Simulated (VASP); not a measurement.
# Cu (Fm-3m) in VASP: a series of runs

The runs below take Cu through single point, relaxation of cell and atoms, with PBE.

Program: VASP 6.6.1. These are calculated values, not measurements. Logs are shortened: lines on timing, memory, paths and dates and some standing lists are left out, and cuts for length are marked.

### Step 1. The cell of the first run

Symmetry: Fm-3m, No. 225, cubic system. The conventional cell has a = 3.734 Å, b = 3.734 Å, c = 3.734 Å, α = 90.00°, β = 90.00°, γ = 90.00°. Cu (site symmetry m-3m) has 12 Cu at 2.64 Å within 3.5 Å.

### Step 2. Single point, PBE

INCAR reads:

```
PREC = Accurate
ENCUT = 600
EDIFF = 1E-6
ISMEAR = -1
SIGMA = 1.0
LREAL = F
LASPH = T
NELM = 120
ALGO = Normal
ISIF = 2
LWAVE = F
LCHARG = T
GGA = PE
LELF = T
LVHAR = T
NBANDS = 12
GGA_COMPAT = F
```

KPOINTS reads:

```
regular mesh
0
Gamma
  18 18 18
```

POSCAR reads:

```
Cu
1.0
    0.0000000000      1.8668574683      1.8668574683
    1.8668574683      0.0000000000      1.8668574683
    1.8668574683      1.8668574683      0.0000000000
Cu
1
Direct
    0.0000000000      0.0000000000      0.0000000000
```

Potentials or basis: VASP PAW PBE potentials, release 64 (Cu).

Command:

```sh
cat potpaw_PBE.64/Cu/POTCAR > POTCAR
mpirun -np 1 vasp_std > vasp.out
```

OUTCAR:

```text
PREC = Accurate
   ENCUT = 600
   EDIFF = 1E-6
   ISMEAR = -1
   LREAL = F
   LASPH = T
   NELM = 120
   ISIF = 2
   GGA = PE

 ion  position               nearest neighbor table
   1  0.000  0.000  0.000-

  LATTYP: Found a face centered cubic cell.
 ALAT       =     3.7337149366

  Lattice vectors:

 A1 = (   0.0000000000,   1.8668574683,   1.8668574683)
 A2 = (   1.8668574683,   0.0000000000,   1.8668574683)
 A3 = (   1.8668574683,   1.8668574683,   0.0000000000)

Analysis of symmetry for initial positions (statically):
=====================================================================
 Subroutine PRICEL returns:
 Original cell was already a primitive cell.

 Routine SETGRP: Setting up the symmetry group for a
 face centered cubic supercell.

 Subroutine GETGRP returns: Found 48 space group operations
 (whereof 48 operations were pure point group operations)
 out of a pool of 48 trial point group operations.

The static configuration has the point symmetry O_h .

Analysis of symmetry for dynamics (positions and initial velocities):
=====================================================================
 Subroutine PRICEL returns:
 Original cell was already a primitive cell.

 Routine SETGRP: Setting up the symmetry group for a
 face centered cubic supercell.

 Subroutine GETGRP returns: Found 48 space group operations
 (whereof 48 operations were pure point group operations)
 out of a pool of 48 trial point group operations.

The dynamic configuration has the point symmetry O_h .

 Subroutine INISYM returns: Found 48 space group operations
 (whereof 48 operations are pure point group operations),
 and found     1 'primitive' translations

----------------------------------------------------------------------------------------

                                     Primitive cell

  volume of cell :      13.0126

  direct lattice vectors                    reciprocal lattice vectors
     0.000000000  1.866857468  1.866857468    -0.267829767  0.267829767  0.267829767
     1.866857468  0.000000000  1.866857468     0.267829767 -0.267829767  0.267829767
     1.866857468  1.866857468  0.000000000     0.267829767  0.267829767 -0.267829767

  length of vectors
     2.640135151  2.640135151  2.640135151     0.463894764  0.463894764  0.463894764

  position of ions in fractional coordinates (direct lattice)
     0.000000000  0.000000000  0.000000000

  ion indices of the primitive-cell ions
   primitive index   ion index
                 1           1

[... 78 lines left out ...]
   ISYM   =      2    0-nonsym 1-usesym 2-fastsym
   POTIM  = 0.5000    time-step for ionic-motion
   TEBEG  =    0.0;   TEEND  =   0.0 temperature during run
   PSTRESS=    0.0 pullay stress
   NELECT =      11.0000    total number of electrons
   NUPDOWN=      -1.0000    fix difference up-down
   EMIN   =  10.00;   EMAX   =-10.00  energy-range for DOS
   EFERMI =   0.00;   METHOD = LEGACY
   ISMEAR =    -1;   SIGMA  =   1.00  broadening in eV -4-tet -1-fermi 0-gaus
   EFERMI_NEDOS =   21; number of points for ismear=-14 and -15
   IALGO  =     38    algorithm
   IMIX   =      4    mixing-type and parameters
     AMIX     =   0.40;   BMIX     =  1.00
     AMIX_MAG =   1.60;   BMIX_MAG =  1.00
  volume/ion in A,a.u.               =      13.01        87.81
  Fermi-wavevector in a.u.,A,eV,Ry     =   1.547930  2.925163 32.600734  2.396086
  Thomas-Fermi vector in A             =   2.652953
   LORBIT       =      0    0 simple, 1 ext, 2 COOP (PROOUT), +10 PAW based schemes
   GGA     = PE    functional components
   LHFCALC =     F    Hartree Fock is set to
   AEXX    =    0.0000 exact exchange contribution
   IVDW    =     0    specifies the selected vdW correction
   LEPSILON=     F    determine dielectric tensor
   LRPA    =     F    only Hartree local field effects (RPA)
 non-spin polarized calculation
  energy-cutoff  :      600.00
  volume of cell :       13.01
 maximum number of plane-waves:       448
 NGX is ok and might be reduce to    24
   NGX = 11   NGY = 11   NGZ = 11

 number of electron      11.0000004 magnetization

 Free energy of the ion-electron system (eV)
  ---------------------------------------------------
  ext. energy  EPLUGINS =         0.00000000
  ---------------------------------------------------
  free energy    TOTEN  =        -4.57594451 eV

  energy without entropy =       -2.59284813  energy(sigma->0) =       -3.58439632

 E-fermi :   7.1918     XC(G=0): -12.2324

 val. band max:        7.1099945975   @ k =  -0.4444   0.3333   0.1667
 cond. band min:       7.1936403562   @ k =   0.5000   0.2778   0.0000
 fundamental gap:      0.0836457587
 Fermi energy:         7.1918014324

 k-point     1 :       0.0000    0.0000    0.0000
  band No.  band energies     occupation
      1      -2.2199      1.99984
      2       3.2538      1.96177
      3       3.2538      1.96177
      4       3.2538      1.96177
      5       3.9312      1.92610
      6       3.9312      1.92610
      7      28.2626      0.00000
      8      30.1197      0.00000
      9      30.1197      0.00000
     10      30.1197      0.00000
     11      32.5059      0.00000
     12      32.5059      0.00000
[... 331 lines left out ...]
 k-point    24 :      -0.2222    0.0556    0.0000
  band No.  band energies     occupation
      1      -0.2877      1.99887
      2       3.0458      1.96884
      3       3.3889      1.95636
      4       3.4171      1.95514
      5       3.8973      1.92848
      6       4.1013      1.91300
      7      18.5080      0.00002
      8      25.1789      0.00000
      9      28.9900      0.00000
     10      29.4848      0.00000
     11      32.1827      0.00000
     12      32.8295      0.00000

 [... further k-points ...]

------------------------ aborting loop because EDIFF is reached ----------------------------------------

  FORCE on cell =-STRESS in cart. coord.  units (eV):
  Direction    XX          YY          ZZ          XY          YZ          ZX
  --------------------------------------------------------------------------------------
  -------------------------------------------------------------------------------------
  Total        0.0476733      0.0476733      0.0476733      0.0000000      0.0000000      0.0000000
  in kB        5.8697909      5.8697909      5.8697909      0.0000000      0.0000000      0.0000000
  external PRESSURE =       5.8697909 kB  Pullay stress =       0.0000000 kB

 VOLUME and BASIS-vectors are now :
 -----------------------------------------------------------------------------
  energy-cutoff  :      600.00
  volume of cell :       13.01
      direct lattice vectors                 reciprocal lattice vectors
     0.000000000  1.866857468  1.866857468    -0.267829767  0.267829767  0.267829767
     1.866857468  0.000000000  1.866857468     0.267829767 -0.267829767  0.267829767
     1.866857468  1.866857468  0.000000000     0.267829767  0.267829767 -0.267829767

 POSITION                                       TOTAL-FORCE (eV/Angst)
 -----------------------------------------------------------------------------------
      0.00000      0.00000      0.00000         0.000000      0.000000     -0.000000
 -----------------------------------------------------------------------------------
    total drift:                               -0.000000      0.000000     -0.000000

  FREE ENERGIE OF THE ION-ELECTRON SYSTEM (eV)
  ---------------------------------------------------
  free  energy   TOTEN  =        -4.5759445086 eV

  energy  without entropy=       -2.5928481322  energy(sigma->0) =       -3.58439632
```

OSZICAR:

```text
N       E                     dE             d eps       ncg     rms          rms(c)
DAV:   1     0.466430134693E+02    0.46643E+02   -0.59451E+03  5120   0.167E+03
DAV:   2    -0.421009021538E+01   -0.50853E+02   -0.46953E+02  4784   0.216E+02
DAV:   3    -0.581393026923E+01   -0.16038E+01   -0.15873E+01  5512   0.440E+01
DAV:   4    -0.582477506057E+01   -0.10845E-01   -0.10843E-01  5332   0.320E+00
DAV:   5    -0.582488198446E+01   -0.10692E-03   -0.10692E-03  5660   0.321E-01    0.897E+00
DAV:   6    -0.516272367724E+01    0.66216E+00   -0.17652E+01  5568   0.892E+01    0.510E+00
DAV:   7    -0.459300761533E+01    0.56972E+00   -0.31969E+00  5552   0.354E+01    0.747E-01
DAV:   8    -0.457720591126E+01    0.15802E-01   -0.80867E-03  6056   0.919E-01    0.265E-01
DAV:   9    -0.457593558805E+01    0.12703E-02   -0.62991E-03  6108   0.148E+00    0.341E-02
DAV:  10    -0.457594493540E+01   -0.93473E-05   -0.52002E-05  6792   0.124E-01    0.913E-03
DAV:  11    -0.457594450860E+01    0.42680E-06   -0.13345E-06  5576   0.200E-02
   1 F= -.45759445E+01 E0= -.35843963E+01  d E =-.198310E+01
```

stdout:

```text
POSCAR found type information on POSCAR Cu
 POSCAR found :  1 types and       1 ions
 scaLAPACK will be used
 LDA part: xc-table for (Slater+PW92), standard interpolation
 POSCAR, INCAR and KPOINTS ok, starting setup
 FFT: planning ... GRIDC
 FFT: planning ... GRID_SOFT
 FFT: planning ... GRID
 WAVECAR not read
 entering main loop
```

Wall time 36 s (1 thread of Intel Xeon 8481C, shared host); peak memory 0.16 GiB.

What came out:

* Free energy: -4.5759 eV
* Pressure: 0.6 GPa
* Band gap on the k mesh: zero (an odd number of electrons rules out a gap without spin polarisation)

Levels at points of the mesh, in eV from the Fermi level:
| k point | band 2 | band 3 | band 4 | band 5 | band 6 | band 7 | band 8 | band 9 | band 10 | band 11 |
| --- | --- | --- | --- | --- | --- | --- | --- | --- | --- | --- |
| (0.00, 0.00, 0.00) | -3.94 | -3.94 | -3.94 | -3.26 | -3.26 | 21.07 | 22.93 | 22.93 | 22.93 | 25.31 |
| (0.50, 0.00, 0.00) | -3.96 | -3.96 | -2.79 | -2.79 | -1.49 | 2.31 | 19.63 | 19.78 | 19.78 | 22.88 |
| (0.50, 0.50, 0.00) | -5.08 | -2.80 | -2.67 | -2.67 | 0.79 | 5.53 | 11.56 | 11.56 | 15.72 | 17.90 |

Caveat: so wide a smearing shifts energies and pressures.

### Step 3. Relaxation of cell and atoms, PBE

This run uses another cell than the first one, of 11.45 Å³/atom.

INCAR reads:

```
  ALGO = Normal
  EDIFF = 1E-7
  EDIFFG = -0.005
  ENCUT = 600
  GGA = PE
  GGA_COMPAT = F
  IBRION = 2
  ISIF = 3
  ISMEAR = -1
  LASPH = T
  LCHARG = F
  LREAL = F
  LWAVE = F
  NELM = 120
  NELMIN = 4
  NSW = 80
  PREC = Accurate
  SIGMA = 1.0
```

KPOINTS reads:

```
k-points
0
Gamma
  18 18 18
```

POSCAR reads:

```
Cu
1.0
    0.0000000000      1.7887153000      1.7887153000
    1.7887153000      0.0000000000      1.7887153000
    1.7887153000      1.7887153000      0.0000000000
Cu
1
Direct
    0.0000000000      0.0000000000      0.0000000000
```

Potentials or basis: VASP PAW PBE potentials, release 64 (Cu).

Command:

```sh
cat potpaw_PBE.64/Cu/POTCAR > POTCAR
mpirun -np 1 vasp_std > vasp.out
```

OUTCAR:

```text
EDIFF = 1E-7
   EDIFFG = -0.005
   ENCUT = 600
   GGA = PE
   IBRION = 2
   ISIF = 3
   ISMEAR = -1
   LASPH = T
   LREAL = F
   NELM = 120
   NELMIN = 4
   NSW = 80
   PREC = Accurate

 ion  position               nearest neighbor table
   1  0.000  0.000  0.000-

  LATTYP: Found a face centered cubic cell.
 ALAT       =     3.5774306000

  Lattice vectors:

 A1 = (   0.0000000000,   1.7887153000,   1.7887153000)
 A2 = (   1.7887153000,   0.0000000000,   1.7887153000)
 A3 = (   1.7887153000,   1.7887153000,   0.0000000000)

Analysis of symmetry for initial positions (statically):
=====================================================================
 Subroutine PRICEL returns:
 Original cell was already a primitive cell.

 Routine SETGRP: Setting up the symmetry group for a
 face centered cubic supercell.

 Subroutine GETGRP returns: Found 48 space group operations
 (whereof 48 operations were pure point group operations)
 out of a pool of 48 trial point group operations.

The static configuration has the point symmetry O_h .

Analysis of symmetry for dynamics (positions and initial velocities):
=====================================================================
 Subroutine PRICEL returns:
 Original cell was already a primitive cell.

 Routine SETGRP: Setting up the symmetry group for a
 face centered cubic supercell.

 Subroutine GETGRP returns: Found 48 space group operations
 (whereof 48 operations were pure point group operations)
 out of a pool of 48 trial point group operations.

The dynamic configuration has the point symmetry O_h .

 Subroutine INISYM returns: Found 48 space group operations
 (whereof 48 operations are pure point group operations),
 and found     1 'primitive' translations

----------------------------------------------------------------------------------------

[... 125 lines left out ...]
 maximum number of plane-waves:       392
   NGX = 11   NGY = 11   NGZ = 11

--------------------------------------- Ionic step        1  -------------------------------------------

 number of electron      11.0000012 magnetization

 Free energy of the ion-electron system (eV)
  ---------------------------------------------------
  ext. energy  EPLUGINS =         0.00000000
  ---------------------------------------------------
  free energy    TOTEN  =        -4.49578794 eV

  energy without entropy =       -2.71353008  energy(sigma->0) =       -3.60465901

------------------------ aborting loop because EDIFF is reached ----------------------------------------

  FORCE on cell =-STRESS in cart. coord.  units (eV):
  Direction    XX          YY          ZZ          XY          YZ          ZX
  --------------------------------------------------------------------------------------
  -------------------------------------------------------------------------------------
  Total        1.2848729      1.2848729      1.2848729     -0.0000000      0.0000000      0.0000000
  in kB      179.8527575    179.8527575    179.8527575     -0.0000000      0.0000000      0.0000000
  external PRESSURE =     179.8527575 kB  Pullay stress =       0.0000000 kB
[... 127 lines left out ...]
--------------------------------------- Ionic step        5  -------------------------------------------

 number of electron      11.0000008 magnetization

 Free energy of the ion-electron system (eV)
  ---------------------------------------------------
  ext. energy  EPLUGINS =         0.00000000
  ---------------------------------------------------
  free energy    TOTEN  =        -4.57593249 eV

  energy without entropy =       -2.58381166  energy(sigma->0) =       -3.57987208

 E-fermi :   7.1294     XC(G=0): -12.2010

 val. band max:        7.1247538346   @ k =   0.5000   0.2778   0.0000
 cond. band min:       7.2171459007   @ k =  -0.4444   0.2778   0.1111
 fundamental gap:      0.0923920661
 Fermi energy:         7.1294194012

 k-point     1 :       0.0000    0.0000    0.0000
  band No.  band energies     occupation
      1      -2.2435      1.99983
      2       3.2023      1.96136
      3       3.2023      1.96136
      4       3.2023      1.96136
      5       3.8734      1.92578
      6       3.8734      1.92578
      7      28.1530      0.00000
      8      29.9674      0.00000
      9      29.9674      0.00000
[... 265 lines left out ...]
 k-point    24 :      -0.2222    0.0556    0.0000
  band No.  band energies     occupation
      1      -0.3186      1.99884
      2       2.9969      1.96842
      3       3.3363      1.95594
      4       3.3642      1.95473
      5       3.8400      1.92813
      6       4.0421      1.91273
      7      18.3980      0.00003
      8      25.0482      0.00000
      9      28.8639      0.00000

 [... further k-points ...]

------------------------ aborting loop because EDIFF is reached ----------------------------------------

  FORCE on cell =-STRESS in cart. coord.  units (eV):
  Direction    XX          YY          ZZ          XY          YZ          ZX
  --------------------------------------------------------------------------------------
  -------------------------------------------------------------------------------------
  Total        0.0012270      0.0012270      0.0012270     -0.0000000      0.0000000      0.0000000
  in kB        0.1502211      0.1502211      0.1502211     -0.0000000      0.0000000      0.0000000
  external PRESSURE =       0.1502211 kB  Pullay stress =       0.0000000 kB
[... 16 lines left out ...]
  FREE ENERGIE OF THE ION-ELECTRON SYSTEM (eV)
  ---------------------------------------------------
  free  energy   TOTEN  =        -4.5759324900 eV

  energy  without entropy=       -2.5838116606  energy(sigma->0) =       -3.57987208

 reached required accuracy - stopping structural energy minimisation
```

Wall time 89 s (1 thread of Intel Xeon 8481C, shared host); peak memory 0.15 GiB.

Results:

* Free energy: -4.5759 eV
* Relaxed volume: 13.09 Å³/atom
* Relaxed cell: a = 2.645 Å, b = 2.645 Å, c = 2.645 Å, α = 60.00°, β = 60.00°, γ = 60.00°
* Space group after relaxing (to 0.1 Å): Fm-3m (No. 225)
* Energy gained by relaxing: 80.1 meV/atom
* Ionic steps: 5
* Pressure after relaxing: 0.0 GPa
* Band gap on the k mesh: zero (an odd number of electrons rules out a gap without spin polarisation)

Step by step:
| step | energy change (eV) | largest force (eV/Å) | pressure (GPa) | volume (Å³) |
| --- | --- | --- | --- | --- |
| 1 | 0.0000 | 0.0000 | 17.99 | 11.45 |
| 2 | -0.0722 | 0.0000 | -3.83 | 13.71 |
| 3 | -0.0801 | 0.0000 | 0.11 | 13.07 |
| 4 | -0.0801 | 0.0000 | -0.13 | 13.11 |
| 5 | -0.0801 | 0.0000 | 0.02 | 13.09 |

Final structure:
```
CELL_PARAMETERS angstrom
0.00000 1.87040 1.87040
1.87040 0.00000 1.87040
1.87040 1.87040 0.00000
ATOMIC_POSITIONS crystal
Cu 0.00000 0.00000 0.00000
```

Caveat: so wide a smearing shifts energies and pressures.

(Continued in part 2 of 2.)

The gap in the log of VASP goes by the Fermi energy; the results here count the filled bands.